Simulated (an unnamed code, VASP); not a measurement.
# Ru (Ruthenium): VASP beside the unnamed code, part 2 of 2

Aim: how closely do two programs agree when they are given the same cell, functional and k mesh? The cell is taken from a series of runs on this material, whose earlier steps may have relaxed, scaled, displaced or heated it; both programs get it as it stands.

VASP 6.6.1 and the unnamed code.

So far: The structure; the unnamed code: zone-centre phonons, r2SCAN with rVV10.

## (3) VASP: zone-centre phonons, r2SCAN with rVV10

Level of this step: r2SCAN with rVV10; plane waves and PAW (Ru_pv) (VASP).

The same cell, functional, mesh and smearing now go to VASP, with its own data sets.

Lines of VASP's logs that name or quote its potential files are left out.

File INCAR:

```
SYSTEM = Ru
PREC = Accurate
ENCUT = 550
EDIFF = 1E-08
NELM = 120
ISMEAR = 1
SIGMA = 0.2
LREAL = .FALSE.
ALGO = Normal
METAGGA = R2SCAN
LUSE_VDW = .TRUE.
IVDW_NL = 2
BPARAM = 11.95
CPARAM = 0.0093
LASPH = .TRUE.
NBANDS = 20
LORBIT = 11
LWAVE = .FALSE.
LCHARG = .FALSE.
ISIF = 2
IBRION = 6
NFREE = 2
POTIM = 0.015
NSW = 1
GGA_COMPAT = .FALSE.
LMIXTAU = .TRUE.
KPAR = 2
```

File POSCAR:

```
Ru
1.0
    2.6976744853      0.0000000000      0.0000000000
   -1.3488372427      2.3362546354      0.0000000000
    0.0000000000      0.0000000000      4.2541401900
Ru
2
Direct
    0.3333333334      0.6666666668      0.2500000000
    0.6666666668      0.3333333334      0.7500000000
```

File KPOINTS:

```
Automatic mesh
0
Gamma
21 21 12
0 0 0
```

The projector-augmented-wave data sets are Ru_pv (PBE family, release 64).

Command:

```bash
> mpirun -np 2 vasp_std
```

Numbers of over 12 decimals in the logs are rounded to 6 here.

Output:

```text
[banner, memory and clock lines left out]
running    2 mpi-ranks, on    1 nodes
 distrk:  each k-point on    1 cores,    2 groups
 distr:  one band on    1 cores,    1 groups

 POSCAR found type information on POSCAR Ru
 POSCAR found :  1 types and       2 ions
|                                                                             |
|               ----> ADVICE to this user running VASP <----                  |
|                                                                             |
|     You have switched on vdW-DFT.                                           |
|     This routine was written and supplied by Jiri Klimes. We recommend      |
|     that you carefully read and cite the following publications:            |
|       J. Klimes, D.R. Bowler, A. Michelides                                 |
|          J. Phys.: Cond Matt. 22 022201 (2010)                              |
|       J. Klimes, D.R. Bowler, A. Michelides                                 |
|          Phys. Rev. B. 83, 195131 (2011)                                    |
|     and references therein.                                                 |
|                                                                             |

|                                                                             |
|               ----> ADVICE to this user running VASP <----                  |
|                                                                             |
|     You enforced a specific xc type in the INCAR file but a different       |
|     [... a line on the potential file left out ...]
|     I HOPE YOU KNOW WHAT YOU ARE DOING!                                     |
|                                                                             |

 LDA part: xc-table for (None), standard interpolation
 POSCAR, INCAR and KPOINTS ok, starting setup
 FFT: planning ... GRIDC
 FFT: planning ... GRID_SOFT
 FFT: planning ... GRID
 WAVECAR not read
 entering main loop
       N       E                     dE             d eps       ncg     rms          rms(c)
Total rVV10 correction in eV:      0.5246991    29.2853637
Total rVV10 correction in eV:      0.5246991    29.2853637
DAV:   1     0.266280552367E+03    0.26628E+03   -0.18674E+04 13456   0.167E+03
DAV:   2    -0.544650309746E+02   -0.32075E+03   -0.31187E+03 13860   0.485E+02
DAV:   3    -0.610038836923E+02   -0.65389E+01   -0.64789E+01 15484   0.775E+01
DAV:   4    -0.610615118325E+02   -0.57628E-01   -0.57500E-01 18100   0.664E+00
DAV:   5    -0.610621360074E+02   -0.62417E-03   -0.61619E-03 14588   0.624E-01    0.237E+01
Total rVV10 correction in eV:      0.4817395    29.2853635
Total rVV10 correction in eV:      0.4817395    29.2853635
DAV:   6    -0.510281871146E+02    0.10034E+02   -0.11982E+01 14572   0.368E+01    0.205E+00
Total rVV10 correction in eV:      0.4769475    29.2853635
Total rVV10 correction in eV:      0.4769475    29.2853635
DAV:   7    -0.497413676589E+02    0.12868E+01   -0.72728E-01 14908   0.711E+00    0.818E-01
Total rVV10 correction in eV:      0.4787538    29.2853635
Total rVV10 correction in eV:      0.4787538    29.2853635
DAV:   8    -0.503008263547E+02   -0.55946E+00   -0.62793E-01 13940   0.604E+00    0.153E+00
Total rVV10 correction in eV:      0.4752001    29.2853635
Total rVV10 correction in eV:      0.4752001    29.2853635
DAV:   9    -0.503071321570E+02   -0.63058E-02   -0.12223E-02 14196   0.106E+00    0.728E-01
Total rVV10 correction in eV:      0.4738118    29.2853635
Total rVV10 correction in eV:      0.4738118    29.2853635
DAV:  10    -0.503771341754E+02   -0.70002E-01   -0.14492E-02 13712   0.127E+00    0.378E-01
Total rVV10 correction in eV:      0.4724209    29.2853635
Total rVV10 correction in eV:      0.4724209    29.2853635
DAV:  11    -0.503761452507E+02    0.98892E-03   -0.64397E-03 14556   0.763E-01    0.781E-02
Total rVV10 correction in eV:      0.4715278    29.2853635
Total rVV10 correction in eV:      0.4715278    29.2853635
DAV:  12    -0.503758244575E+02    0.32079E-03   -0.26239E-03 14008   0.468E-01    0.132E-01
Total rVV10 correction in eV:      0.4718269    29.2853635
Total rVV10 correction in eV:      0.4718269    29.2853635
DAV:  13    -0.503779736877E+02   -0.21492E-02   -0.71850E-04 13584   0.239E-01    0.738E-02
Total rVV10 correction in eV:      0.4719484    29.2853635
Total rVV10 correction in eV:      0.4719484    29.2853635
DAV:  14    -0.503789125942E+02   -0.93891E-03   -0.38878E-04 13652   0.193E-01    0.511E-02
Total rVV10 correction in eV:      0.4720879    29.2853635
Total rVV10 correction in eV:      0.4720879    29.2853635
DAV:  15    -0.503788936192E+02    0.18975E-04   -0.63101E-05 13740   0.773E-02    0.226E-02
[...]
bond charge predicted
       N       E                     dE             d eps       ncg     rms          rms(c)
Total rVV10 correction in eV:      0.4722160    29.2853635
Total rVV10 correction in eV:      0.4722160    29.2853635
DAV:   1    -0.503530049324E+02    0.25010E-01   -0.22791E+00 75340   0.285E+01    0.217E-01
Total rVV10 correction in eV:      0.4721654    29.2853635
Total rVV10 correction in eV:      0.4721654    29.2853635
DAV:   2    -0.503778721971E+02   -0.24867E-01   -0.15089E-01 62172   0.360E+00    0.946E-02
Total rVV10 correction in eV:      0.4721732    29.2853635
Total rVV10 correction in eV:      0.4721732    29.2853635
[...]
Total rVV10 correction in eV:      0.4721842    29.2853635
DAV:   4    -0.503773159282E+02   -0.17686E-03   -0.47570E-04 22236   0.265E-01    0.131E-02
Total rVV10 correction in eV:      0.4721817    29.2853635
Total rVV10 correction in eV:      0.4721817    29.2853635
DAV:   5    -0.503773585555E+02   -0.42627E-04   -0.12433E-04 21384   0.102E-01    0.425E-03
Total rVV10 correction in eV:      0.4721787    29.2853635
Total rVV10 correction in eV:      0.4721787    29.2853635
DAV:   6    -0.503772611169E+02    0.97439E-04   -0.12673E-04 21016   0.993E-02    0.234E-03
Total rVV10 correction in eV:      0.4721791    29.2853635
Total rVV10 correction in eV:      0.4721791    29.2853635
DAV:   7    -0.503773426612E+02   -0.81544E-04   -0.35419E-05 21040   0.439E-02    0.983E-04
Total rVV10 correction in eV:      0.4721795    29.2853635
Total rVV10 correction in eV:      0.4721795    29.2853635
DAV:   8    -0.503773511361E+02   -0.84749E-05   -0.16960E-06 21992   0.119E-02    0.201E-04
Total rVV10 correction in eV:      0.4721794    29.2853635
Total rVV10 correction in eV:      0.4721794    29.2853635
DAV:   9    -0.503773438486E+02    0.72876E-05   -0.15153E-07 22680   0.334E-03    0.928E-05
Total rVV10 correction in eV:      0.4721794    29.2853635
Total rVV10 correction in eV:      0.4721794    29.2853635
DAV:  10    -0.503773497243E+02   -0.58758E-05   -0.47943E-08 21384   0.172E-03    0.520E-05
Total rVV10 correction in eV:      0.4721794    29.2853635
Total rVV10 correction in eV:      0.4721794    29.2853635
DAV:  11    -0.503773481896E+02    0.15347E-05   -0.20021E-09 10520   0.482E-04    0.117E-05
Total rVV10 correction in eV:      0.4721794    29.2853635
Total rVV10 correction in eV:      0.4721794    29.2853635
DAV:  12    -0.503773490669E+02   -0.87729E-06   -0.50557E-10 10476   0.170E-04    0.613E-06
Total rVV10 correction in eV:      0.4721794    29.2853635
Total rVV10 correction in eV:      0.4721794    29.2853635
DAV:  13    -0.503773489159E+02    0.15095E-06   -0.51755E-11 10452   0.542E-05    0.389E-06
Total rVV10 correction in eV:      0.4721794    29.2853635
Total rVV10 correction in eV:      0.4721794    29.2853635
DAV:  14    -0.503773488912E+02    0.24687E-07   -0.36777E-12 10456   0.200E-05    0.692E-07
Total rVV10 correction in eV:      0.4721794    29.2853635
Total rVV10 correction in eV:      0.4721794    29.2853635
DAV:  15    -0.503773489858E+02   -0.94567E-07   -0.25708E-12 10448   0.112E-05    0.335E-07
Total rVV10 correction in eV:      0.4721794    29.2853635
Total rVV10 correction in eV:      0.4721794    29.2853635
DAV:  16    -0.503773489718E+02    0.13993E-07   -0.54370E-14 10444   0.347E-06    0.155E-07
Total rVV10 correction in eV:      0.4721794    29.2853635
Total rVV10 correction in eV:      0.4721794    29.2853635
DAV:  17    -0.503773489792E+02   -0.73396E-08   -0.29852E-13 10436   0.153E-06
Total rVV10 correction in eV:      0.4721794    29.2853635
Total rVV10 correction in eV:      0.4721794    29.2853635
Total rVV10 correction in eV:      0.4721794    29.2853635
Total rVV10 correction in eV:      0.4721794    29.2853635
   4 F= -.50377349E+02 E0= -.50376722E+02  d E =-.188155E-02
 Finite differences progress:
  Degree of freedom:   2/  2
  Displacement:        1/  2
  Total:               3/  4
 bond charge predicted
       N       E                     dE             d eps       ncg     rms          rms(c)
Total rVV10 correction in eV:      0.4722074    29.2853635
Total rVV10 correction in eV:      0.4722074    29.2853635
DAV:   1    -0.503429519994E+02    0.34397E-01   -0.38067E+00 25708   0.393E+01    0.226E-01
Total rVV10 correction in eV:      0.4721737    29.2853635
Total rVV10 correction in eV:      0.4721737    29.2853635
DAV:   2    -0.503761850592E+02   -0.33233E-01   -0.22787E-01 20840   0.461E+00    0.961E-02
Total rVV10 correction in eV:      0.4721956    29.2853635
Total rVV10 correction in eV:      0.4721956    29.2853635
DAV:   3    -0.503746432846E+02    0.15418E-02   -0.67075E-03 23036   0.672E-01    0.465E-02
Total rVV10 correction in eV:      0.4721953    29.2853635
Total rVV10 correction in eV:      0.4721953    29.2853635
DAV:   4    -0.503773330887E+02   -0.26898E-02   -0.18430E-03 21232   0.413E-01    0.254E-02
Total rVV10 correction in eV:      0.4721820    29.2853635
Total rVV10 correction in eV:      0.4721820    29.2853635
DAV:   5    -0.503773214814E+02    0.11607E-04   -0.16836E-04 22328   0.148E-01    0.735E-03
Total rVV10 correction in eV:      0.4721795    29.2853635
Total rVV10 correction in eV:      0.4721795    29.2853635
DAV:   6    -0.503773415987E+02   -0.20117E-04   -0.70436E-05 21488   0.564E-02    0.281E-03
Total rVV10 correction in eV:      0.4721789    29.2853635
Total rVV10 correction in eV:      0.4721789    29.2853635
DAV:   7    -0.503773478250E+02   -0.62263E-05   -0.14367E-05 21468   0.284E-02    0.104E-03
Total rVV10 correction in eV:      0.4721796    29.2853635
Total rVV10 correction in eV:      0.4721796    29.2853635
DAV:   8    -0.503773487586E+02   -0.93358E-06   -0.17936E-06 22024   0.105E-02    0.301E-04
Total rVV10 correction in eV:      0.4721796    29.2853635
Total rVV10 correction in eV:      0.4721796    29.2853635
DAV:   9    -0.503773489965E+02   -0.23783E-06   -0.25115E-07 21300   0.478E-03    0.153E-04
Total rVV10 correction in eV:      0.4721794    29.2853635
Total rVV10 correction in eV:      0.4721794    29.2853635
DAV:  10    -0.503773489406E+02    0.55894E-07   -0.21148E-08 18928   0.129E-03    0.102E-04
Total rVV10 correction in eV:      0.4721794    29.2853635
Total rVV10 correction in eV:      0.4721794    29.2853635
DAV:  11    -0.503773489871E+02   -0.46538E-07   -0.16974E-08 15512   0.124E-03    0.245E-05
Total rVV10 correction in eV:      0.4721794    29.2853635
Total rVV10 correction in eV:      0.4721794    29.2853635
DAV:  12    -0.503773489769E+02    0.10237E-07   -0.16487E-09 10488   0.336E-04    0.937E-06
Total rVV10 correction in eV:      0.4721794    29.2853635
Total rVV10 correction in eV:      0.4721794    29.2853635
DAV:  13    -0.503773489801E+02   -0.31941E-08   -0.33687E-10 10468   0.135E-04
Total rVV10 correction in eV:      0.4721794    29.2853635
Total rVV10 correction in eV:      0.4721794    29.2853635
Total rVV10 correction in eV:      0.4721794    29.2853635
Total rVV10 correction in eV:      0.4721794    29.2853635
   5 F= -.50377349E+02 E0= -.50376722E+02  d E =-.188155E-02
 Finite differences progress:
  Degree of freedom:   2/  2
  Displacement:        2/  2
  Total:               4/  4
```

From OUTCAR (step 3):

```text
ion  position               nearest neighbor table
   1  0.333  0.667  0.250-   2 2.64   2 2.64   2 2.64   2 2.64   2 2.64   2 2.64
   2  0.667  0.333  0.750-   1 2.64   1 2.64   1 2.64   1 2.64   1 2.64   1 2.64

  LATTYP: Found a hexagonal cell.
 ALAT       =     2.6976744853
 C/A-ratio  =     1.5769657211

 Subroutine GETGRP returns: Found 24 space group operations
 (whereof 12 operations were pure point group operations)

The static configuration has the point symmetry D_3d.
 The point group associated with its full space group is D_6h.

 Found    336 irreducible k-points:

   k-points           NKPTS =    336   k-points in BZ     NKDIM =    336   number of bands    NBANDS=     20

   dimension x,y,z NGX =    24 NGY =   24 NGZ =   36
   dimension x,y,z NGXF=    48 NGYF=   48 NGZF=   72

   ENCUT  =  550.0 eV  40.42 Ry    6.36 a.u.   5.16  5.16  8.13*2*pi/ulx,y,z

   NELECT =      28.0000    total number of electrons

 k-points in reciprocal lattice and weights: Automatic mesh
   0.00000000  0.00000000  0.00000000       0.000
   0.04761905  0.00000000  0.00000000       0.001
   0.09523810  0.00000000  0.00000000       0.001
   0.14285714 -0.00000000  0.00000000       0.001
   0.19047619  0.00000000  0.00000000       0.001
   0.23809524  0.00000000  0.00000000       0.001
   0.28571429 -0.00000000  0.00000000       0.001
   0.33333333  0.00000000  0.00000000       0.001
   0.38095238  0.00000000  0.00000000       0.001
[...]
0.33333333  0.28571429  0.50000000       0.002
   0.33333333  0.33333333  0.50000000       0.000

 average (electrostatic) potential at core
       1 -72.1405       2 -72.1405

 E-fermi :  12.9683

 k-point     1 :       0.0000    0.0000    0.0000
  band No.  band energies     occupation
    ...
     11      10.4192      2.00000
     12      10.9180      2.00000
     13      10.9180      2.00000
     14      11.4431      2.00000
     15      11.4431      2.00000
     16      14.2120     -0.00000
     17      14.2120     -0.00000
     18      14.3411     -0.00000
     19      21.3477      0.00000
     20      21.3480      0.00000

 k-point     2 :       0.0476    0.0000    0.0000
  band No.  band energies     occupation
    ...
     11      10.6023      2.00000
     12      10.8771      2.00000
     13      10.9834      2.00000
     14      11.3587      2.00000
     15      11.3884      2.00000
     16      13.2506     -0.06270
     17      14.2475     -0.00000
     18      15.4192     -0.00000
     19      21.3476      0.00000
     20      21.3480      0.00000

 k-point     3 :       0.0952    0.0000    0.0000
  band No.  band energies     occupation
    ...
     12      10.8987      2.00000
     13      11.0608      2.00000
     14      11.1551      2.00000
     15      11.2601      2.00000
     16      12.4379      2.00114
     17      14.3416     -0.00000
     18      16.6320     -0.00000
     19      21.3476      0.00000
     20      21.3480      0.00000

  Total        0.2617410      0.2617410      0.2931644     -0.0000000      0.0000000     -0.0000000
  in kB       15.6408688     15.6408688     17.5186375     -0.0000000      0.0000000     -0.0000000
  external PRESSURE =      16.2667917 kB  Pullay stress =       0.0000000 kB

  energy-cutoff  :      550.00
  volume of cell :       26.81
      direct lattice vectors                 reciprocal lattice vectors
     2.697674485  0.000000000  0.000000000     0.370689646  0.214017767  0.000000000
    -1.348837243  2.336254635  0.000000000     0.000000000  0.428035534  0.000000000
     0.000000000  0.000000000  4.254140190     0.000000000  0.000000000  0.235065126

 POSITION                                       TOTAL-FORCE (eV/Angst)
 -----------------------------------------------------------------------------------
     -0.00000      1.55750      1.04854         0.000000      0.000000      0.207244
      1.34884      0.77875      3.19061        -0.000000     -0.000000     -0.207244
 -----------------------------------------------------------------------------------
    total drift:                               -0.000000     -0.000000      0.000028

  FREE ENERGIE OF THE ION-ELECTRON SYSTEM (eV)
  ---------------------------------------------------
  free  energy   TOTEN  =       -50.3773489801 eV

  energy  without entropy=      -50.3754674303  energy(sigma->0) =      -50.37672180

 Eigenvectors and eigenvalues of the dynamical matrix
 ----------------------------------------------------

   1 f  =    8.174321 THz    51.360774 2PiTHz  272.666000 cm-1    33.806260 meV
             X         Y         Z           dx          dy          dz
     -0.000000  1.557503  1.063535    -0.000000   -0.000000    0.707107
      1.348837  0.778752  3.190605     0.000000    0.000000   -0.707107

   2 f  =    6.176136 THz    38.805806 2PiTHz  206.013716 cm-1    25.542434 meV
             X         Y         Z           dx          dy          dz
     -0.000000  1.557503  1.063535    -0.550722    0.443514    0.000000
      1.348837  0.778752  3.190605     0.550722   -0.443514    0.000000

   3 f  =    6.176136 THz    38.805806 2PiTHz  206.013716 cm-1    25.542434 meV
             X         Y         Z           dx          dy          dz
     -0.000000  1.557503  1.063535    -0.443514   -0.550722   -0.000000
      1.348837  0.778752  3.190605     0.443514    0.550722   -0.000000

   4 f  =    0.000000 THz     0.000001 2PiTHz    0.000005 cm-1     0.000001 meV
             X         Y         Z           dx          dy          dz
     -0.000000  1.557503  1.063535     0.071887    0.670794    0.211820
      1.348837  0.778752  3.190605     0.071887    0.670794    0.211820

   5 f  =    0.000000 THz     0.000001 2PiTHz    0.000003 cm-1     0.000000 meV
             X         Y         Z           dx          dy          dz
     -0.000000  1.557503  1.063535    -0.099945   -0.201024    0.670523
      1.348837  0.778752  3.190605    -0.099945   -0.201024    0.670523

   6 f  =    0.000000 THz     0.000000 2PiTHz    0.000002 cm-1     0.000000 meV
             X         Y         Z           dx          dy          dz
     -0.000000  1.557503  1.063535    -0.696307    0.098107   -0.074375
      1.348837  0.778752  3.190605    -0.696307    0.098107   -0.074375

 ELASTIC MODULI CONTR FROM IONIC RELAXATION (kBar)
 Direction    XX          YY          ZZ          XY          YZ          ZX
 --------------------------------------------------------------------------------
 XX         -47.9243     47.9243     -0.0000      0.0000      0.0000      0.0000
 YY          47.9243    -47.9243      0.0000      0.0000      0.0000     -0.0000
 ZZ          -0.0000      0.0000     -0.0000     -0.0000      0.0000     -0.0000
 XY           0.0000      0.0000     -0.0000    -47.9243      0.0000     -0.0000
 YZ           0.0000      0.0000      0.0000      0.0000      0.0000      0.0000
 ZX           0.0000     -0.0000     -0.0000     -0.0000      0.0000     -0.0000
 --------------------------------------------------------------------------------

 total charge
# of ion       s       p       d       tot
------------------------------------------
    1        0.414   6.325   5.962  12.701
    2        0.414   6.325   5.962  12.701
--------------------------------------------------
tot          0.828  12.650  11.923  25.402

[... 3 further parts left out ...]
```

The last energy, forces, stress and levels in OUTCAR belong to the last displaced cell, not to the cell of POSCAR.

Levels, forces or a CONTCAR printed for this step are those of its last displaced cell, not of the structure at rest.

## (4) Comparison

Known differences besides the potentials themselves: VASP keeps PBE cores, the unnamed code makes them for the functional; the data sets hold 32 valence electrons in the unnamed code (on its PAW soft_1 files) and 28 in VASP; the cutoff is 500 eV in the unnamed code and 550 eV in VASP; VASP uses finite displacements, the unnamed code perturbation theory. Total energies have different zeros and are not compared.

The two programs side by side:

```tsv
quantity	unnamed code	VASP	difference
optical mode 1 to 2 (cm⁻¹)	205.7	206.0	-0.16 %
optical mode 3 (cm⁻¹)	268.6	272.7	-1.49 %
```

Modes are paired by rising frequency, not by their patterns, so a pair may set unlike modes beside each other; they are those without the splitting of longitudinal modes.

## (5) What came out

```yaml
r_m_s_difference_of_the_optical_zone_centre_modes_each_program_s_sorted_by_frequency_zone_centre_phonons_r2scan_with_rvv10: 2.4 cm⁻¹
difference_in_optical_mode_3_zone_centre_phonons_r2scan_with_rvv10: -1.5 %
```

In words: The r.m.s. difference of the optical zone-centre modes, each program's sorted by frequency is 2.4 cm⁻¹ (zone-centre phonons, r2SCAN with rVV10). The data sets hold unlike numbers of valence electrons (32 in the unnamed code and 28 in VASP), so part of the differences may come from the potentials. Among the rows given in per cent, the largest difference of the zone-centre phonons, r2SCAN with rVV10 pair is in optical mode 3, -1.5 %. Such differences can come from data sets, numerical settings and the points named under the comparisons, not from the functional's error against experiment.

[Lines on the potential files, build, host, timing and source positions are cut from VASP's logs without a mark.]

[Logs are printed without paths, hosts, clocks, repeated set-up lines and the standing remarks that a program may print on its own settings, such as how far it seeks lower states.]

[Hosts, paths, dates, database ids (printed as entryN), source tags and the programs' standing remarks are cut or masked in the printed files.]

[VASP runs that did not converge can be left out without a line of their own.]
